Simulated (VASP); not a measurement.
# SnH8N2Cl6 (Panichiite) (Fm-3m) in VASP: further runs, part 2 of 2

VASP 6.6.1. Earlier steps stand in the parts before.

## 3. Electric field gradients, r2SCAN

File POSCAR:

```
SnH8N2Cl6
1.0
    0.0000000000      5.0320000000      5.0320000000
    5.0320000000      0.0000000000      5.0320000000
    5.0320000000      5.0320000000      0.0000000000
Sn H N Cl
1 8 2 6
Direct
    0.0000000000      0.0000000000      0.0000000000
    0.3092022321      0.3092022321      0.3092022321
    0.9276066963      0.6907977679      0.6907977679
    0.3092022321      0.3092022321      0.0723933037
    0.6907977679      0.9276066963      0.6907977679
    0.0723933037      0.3092022321      0.3092022321
    0.6907977679      0.6907977679      0.6907977679
    0.3092022321      0.0723933037      0.3092022321
    0.6907977679      0.6907977679      0.9276066963
    0.2500000000      0.2500000000      0.2500000000
    0.7500000000      0.7500000000      0.7500000000
    0.2448898500      0.7551101500      0.2448898500
    0.2448898500      0.7551101500      0.7551101500
    0.7551101500      0.2448898500      0.7551101500
    0.7551101500      0.2448898500      0.2448898500
    0.2448898500      0.2448898500      0.7551101500
    0.7551101500      0.7551101500      0.2448898500
```

File INCAR.step1:

```
  PREC = Accurate
  ENCUT = 520
  ISMEAR = -1
  SIGMA = 0.02
  LREAL = Auto
  LASPH = T
  NELM = 100
  NBANDS = 51
  GGA = PE
  ALGO = Normal
  EDIFF = 1E-4
  LWAVE = T
  LCHARG = F
```

File INCAR.step2:

```
  PREC = Accurate
  ENCUT = 520
  EDIFF = 1E-8
  ISMEAR = -1
  SIGMA = 0.02
  LREAL = Auto
  LASPH = T
  NELM = 100
  ALGO = Normal
  ISIF = 2
  LWAVE = F
  LCHARG = F
  METAGGA = R2SCAN
  LMIXTAU = T
  LEFG = T
  NBANDS = 51
  ISTART = 1
```

File KPOINTS:

```
regular mesh
0
Gamma
  5 5 5
```

Potentials or basis: VASP PAW PBE potentials, release 64 (Sn_d, H, N, Cl).

The run is started by

```console
> cat potpaw_PBE.64/Sn_d/POTCAR potpaw_PBE.64/H/POTCAR potpaw_PBE.64/N/POTCAR potpaw_PBE.64/Cl/POTCAR > POTCAR
> cp INCAR.step1 INCAR
> mpirun -np 1 vasp_std > vasp.out
> cp INCAR.step2 INCAR
> mpirun -np 1 vasp_std > vasp.out
```

OUTCAR:

```text
PREC = Accurate
   ENCUT = 520
   EDIFF = 1E-8
   ISMEAR = -1
   LREAL = Auto
   LASPH = T
   NELM = 100
   ISIF = 2
   METAGGA = R2SCAN
   ISTART = 1

 ion  position               nearest neighbor table
   1  0.000  0.000  0.000-  12 2.46  13 2.46  14 2.46  15 2.46  16 2.46  17 2.46
   2  0.309  0.309  0.309-  10 1.03
   3  0.928  0.691  0.691-  11 1.03
   4  0.309  0.309  0.072-  10 1.03
   5  0.691  0.928  0.691-  11 1.03
   6  0.072  0.309  0.309-  10 1.03
   7  0.691  0.691  0.691-  11 1.03
   8  0.309  0.072  0.309-  10 1.03
   9  0.691  0.691  0.928-  11 1.03
  10  0.250  0.250  0.250-   2 1.03   4 1.03   6 1.03   8 1.03
  11  0.750  0.750  0.750-   7 1.03   5 1.03   3 1.03   9 1.03
  12  0.245  0.755  0.245-   1 2.46
  13  0.245  0.755  0.755-   1 2.46
  14  0.755  0.245  0.755-   1 2.46
  15  0.755  0.245  0.245-   1 2.46
  16  0.245  0.245  0.755-   1 2.46
  17  0.755  0.755  0.245-   1 2.46

  LATTYP: Found a face centered cubic cell.
 ALAT       =    10.0640000000

  Lattice vectors:

 A1 = (   0.0000000000,   5.0320000000,   5.0320000000)
 A2 = (   5.0320000000,   0.0000000000,   5.0320000000)
 A3 = (   5.0320000000,   5.0320000000,   0.0000000000)

Analysis of symmetry for initial positions (statically):
=====================================================================
 Subroutine PRICEL returns:
 Original cell was already a primitive cell.

 Routine SETGRP: Setting up the symmetry group for a
 face centered cubic supercell.

 Subroutine GETGRP returns: Found 48 space group operations
 (whereof 48 operations were pure point group operations)
 out of a pool of 48 trial point group operations.

The static configuration has the point symmetry O_h .

Analysis of symmetry for dynamics (positions and initial velocities):
=====================================================================
 Subroutine PRICEL returns:
 Original cell was already a primitive cell.

 Routine SETGRP: Setting up the symmetry group for a
 face centered cubic supercell.

 Subroutine GETGRP returns: Found 48 space group operations
 (whereof 48 operations were pure point group operations)
 out of a pool of 48 trial point group operations.

The dynamic configuration has the point symmetry O_h .

 Subroutine INISYM returns: Found 48 space group operations
 (whereof 48 operations are pure point group operations),
 and found     1 'primitive' translations

----------------------------------------------------------------------------------------

                                     Primitive cell

  volume of cell :     254.8308

  direct lattice vectors                    reciprocal lattice vectors
     0.000000000  5.032000000  5.032000000    -0.099364070  0.099364070  0.099364070
     5.032000000  0.000000000  5.032000000     0.099364070 -0.099364070  0.099364070
     5.032000000  5.032000000  0.000000000     0.099364070  0.099364070 -0.099364070

  length of vectors
     7.116322646  7.116322646  7.116322646     0.172103618  0.172103618  0.172103618

[... 126 lines left out ...]
 non-spin polarized calculation
  energy-cutoff  :      520.00
  volume of cell :      254.83
 maximum number of plane-waves:      6895
 NGX is ok and might be reduce to    54
   NGX = 27   NGY = 27   NGZ = 27

 number of electron      74.0000015 magnetization

 Free energy of the ion-electron system (eV)
  ---------------------------------------------------
  ext. energy  EPLUGINS =         0.00000000
  ---------------------------------------------------
  free energy    TOTEN  =      -121.19636107 eV

  energy without entropy =     -121.19636107  energy(sigma->0) =     -121.19636107

 E-fermi :   0.2229     XC(G=0):  -8.7434

 val. band max:       -0.2808573809   @ k =   0.0000   0.0000   0.0000
 cond. band min:       2.4631241900   @ k =   0.0000   0.0000   0.0000
 fundamental gap:      2.7439815709
 Fermi energy:         0.2228595425

 k-point     1 :       0.0000    0.0000    0.0000
  band No.  band energies     occupation
      1     -21.3744      2.00000
      2     -21.3744      2.00000
      3     -21.1881      2.00000
      4     -21.1880      2.00000
      5     -21.1880      2.00000
      6     -19.1898      2.00000
[... 509 lines left out ...]
     48       9.3668      0.00000
     49       9.5267      0.00000
 [bands above 49 left out]

------------------------ aborting loop because EDIFF is reached ----------------------------------------

  FORCE on cell =-STRESS in cart. coord.  units (eV):
  Direction    XX          YY          ZZ          XY          YZ          ZX
  --------------------------------------------------------------------------------------
  -------------------------------------------------------------------------------------
  Total       -1.8120360     -1.8120360     -1.8120360      0.0000000      0.0000000      0.0000000
  in kB      -11.3926701    -11.3926701    -11.3926701      0.0000000      0.0000000      0.0000000
  external PRESSURE =     -11.3926701 kB  Pullay stress =       0.0000000 kB

 VOLUME and BASIS-vectors are now :
 -----------------------------------------------------------------------------
  energy-cutoff  :      520.00
  volume of cell :      254.83
      direct lattice vectors                 reciprocal lattice vectors
     0.000000000  5.032000000  5.032000000    -0.099364070  0.099364070  0.099364070
     5.032000000  0.000000000  5.032000000     0.099364070 -0.099364070  0.099364070
     5.032000000  5.032000000  0.000000000     0.099364070  0.099364070 -0.099364070

 POSITION                                       TOTAL-FORCE (eV/Angst)
 -----------------------------------------------------------------------------------
      0.00000      0.00000      0.00000         0.000000     -0.000000      0.000000
      3.11181      3.11181      3.11181        -0.138632     -0.138632     -0.138632
      6.95219      8.14381      8.14381         0.138632     -0.138632     -0.138632
      1.92019      1.92019      3.11181         0.138632      0.138632     -0.138632
      8.14381      6.95219      8.14381        -0.138632      0.138632     -0.138632
      3.11181      1.92019      1.92019        -0.138632      0.138632      0.138632
[... 9 lines left out ...]
      5.03200      5.03200      2.46457         0.000000     -0.000000     -0.191386
      5.03200      5.03200      7.59943         0.000000     -0.000000      0.191386
 -----------------------------------------------------------------------------------
    total drift:                                0.000000      0.000000      0.000000

  FREE ENERGIE OF THE ION-ELECTRON SYSTEM (eV)
  ---------------------------------------------------
  free  energy   TOTEN  =      -121.1963610670 eV

  energy  without entropy=     -121.1963610670  energy(sigma->0) =     -121.19636107

 Electric field gradients (V/A^2)
---------------------------------------------------------------------
 ion       V_xx      V_yy      V_zz      V_xy      V_xz      V_yz
---------------------------------------------------------------------
   1       0.000     0.000     0.000     0.003     0.003     0.003
   2       0.000    -0.000    -0.000    15.030    15.030    15.030
   3       0.000    -0.000    -0.000   -15.031   -15.031    15.030
   4      -0.000    -0.000     0.000    15.030   -15.031   -15.031
   5      -0.000     0.000    -0.000   -15.031    15.030   -15.031
   6       0.000    -0.000    -0.000   -15.031   -15.031    15.030
[... 9 lines left out ...]
  16     -80.123   -80.123   160.246     0.000     0.000     0.000
  17     -80.123   -80.123   160.246     0.000     0.000     0.000
---------------------------------------------------------------------

 Electric field gradients after diagonalization (V/A^2)
 (convention: |V_zz| > |V_xx| > |V_yy|)
----------------------------------------------------------------------
 ion       V_xx      V_yy      V_zz     asymmetry (V_yy - V_xx)/ V_zz
----------------------------------------------------------------------
   1      -0.003    -0.003     0.006       0.000
   2     -15.030   -15.030    30.059       0.000
   3     -15.031   -15.030    30.061       0.000
   4     -15.031   -15.030    30.061       0.000
   5     -15.031   -15.030    30.061       0.000
   6     -15.031   -15.030    30.061       0.000
[... 9 lines left out ...]
  16     -80.123   -80.123   160.246       0.000
  17     -80.123   -80.123   160.246       0.000
----------------------------------------------------------------------

           NMR quadrupolar parameters

 Cq : quadrupolar parameter    Cq=e*Q*V_zz/h
 eta: asymmetry parameters     (V_yy - V_xx)/ V_zz
 Q  : nuclear electric quadrupole moment in mb (millibarn)
----------------------------------------------------------------------
 ion       Cq(MHz)       eta       Q (mb)
----------------------------------------------------------------------
   1       0.000       0.000       1.000
   2       0.073       0.000       1.000
   3       0.073       0.000       1.000
   4       0.073       0.000       1.000
   5       0.073       0.000       1.000
   6       0.073       0.000       1.000
[... 9 lines left out ...]
  16       0.387       0.000       1.000
  17       0.387       0.000       1.000
----------------------------------------------------------------------
```

Wall time 27 min (1 thread of AMD EPYC 7R43 (Zen 3), shared host); peak memory 0.42 GiB.

Results:

```
Free energy            : -121.1964 eV
Pressure               : -1.1 GPa
Largest force          : 0.240 eV/Å
Band gap on the k mesh : 2.74 eV, direct
```

Forces in eV/Å, atoms in the order of the input:
```
Sn   0.000  0.000  0.000
H   -0.139 -0.139 -0.139
H    0.139 -0.139 -0.139
H    0.139  0.139 -0.139
H   -0.139  0.139 -0.139
H   -0.139  0.139  0.139
H    0.139  0.139  0.139
H    0.139 -0.139  0.139
H   -0.139 -0.139  0.139
N    0.000  0.000  0.000
N    0.000  0.000  0.000
Cl   0.000 -0.191  0.000
Cl   0.191  0.000  0.000
Cl   0.000  0.191  0.000
Cl  -0.191  0.000  0.000
Cl   0.000  0.000 -0.191
Cl   0.000  0.000  0.191
```

Electric field gradients, principal values (V/Å²):
```
 atom      Vxx      Vyy      Vzz
 1 Sn   -0.003   -0.003    0.006
  2 H  -15.030  -15.030   30.059
  3 H  -15.030  -15.031   30.061
  4 H  -15.030  -15.031   30.061
  5 H  -15.030  -15.031   30.061
  6 H  -15.030  -15.031   30.061
  7 H  -15.030  -15.030   30.059
  8 H  -15.030  -15.031   30.061
  9 H  -15.030  -15.031   30.061
 10 N   -0.001   -0.001    0.003
 11 N   -0.001   -0.001    0.003
12 Cl  -80.123  -80.123  160.246
13 Cl  -80.123  -80.123  160.246
14 Cl  -80.123  -80.123  160.246
15 Cl  -80.123  -80.123  160.246
16 Cl  -80.123  -80.123  160.246
17 Cl  -80.123  -80.123  160.246
```

Caveat: the PAW data sets were made with another functional, which shifts forces and pressure a little; spin-orbit coupling is left out, which moves the levels of the heavy elements; an odd mesh through Γ misses points on the zone boundary, where band edges often lie.
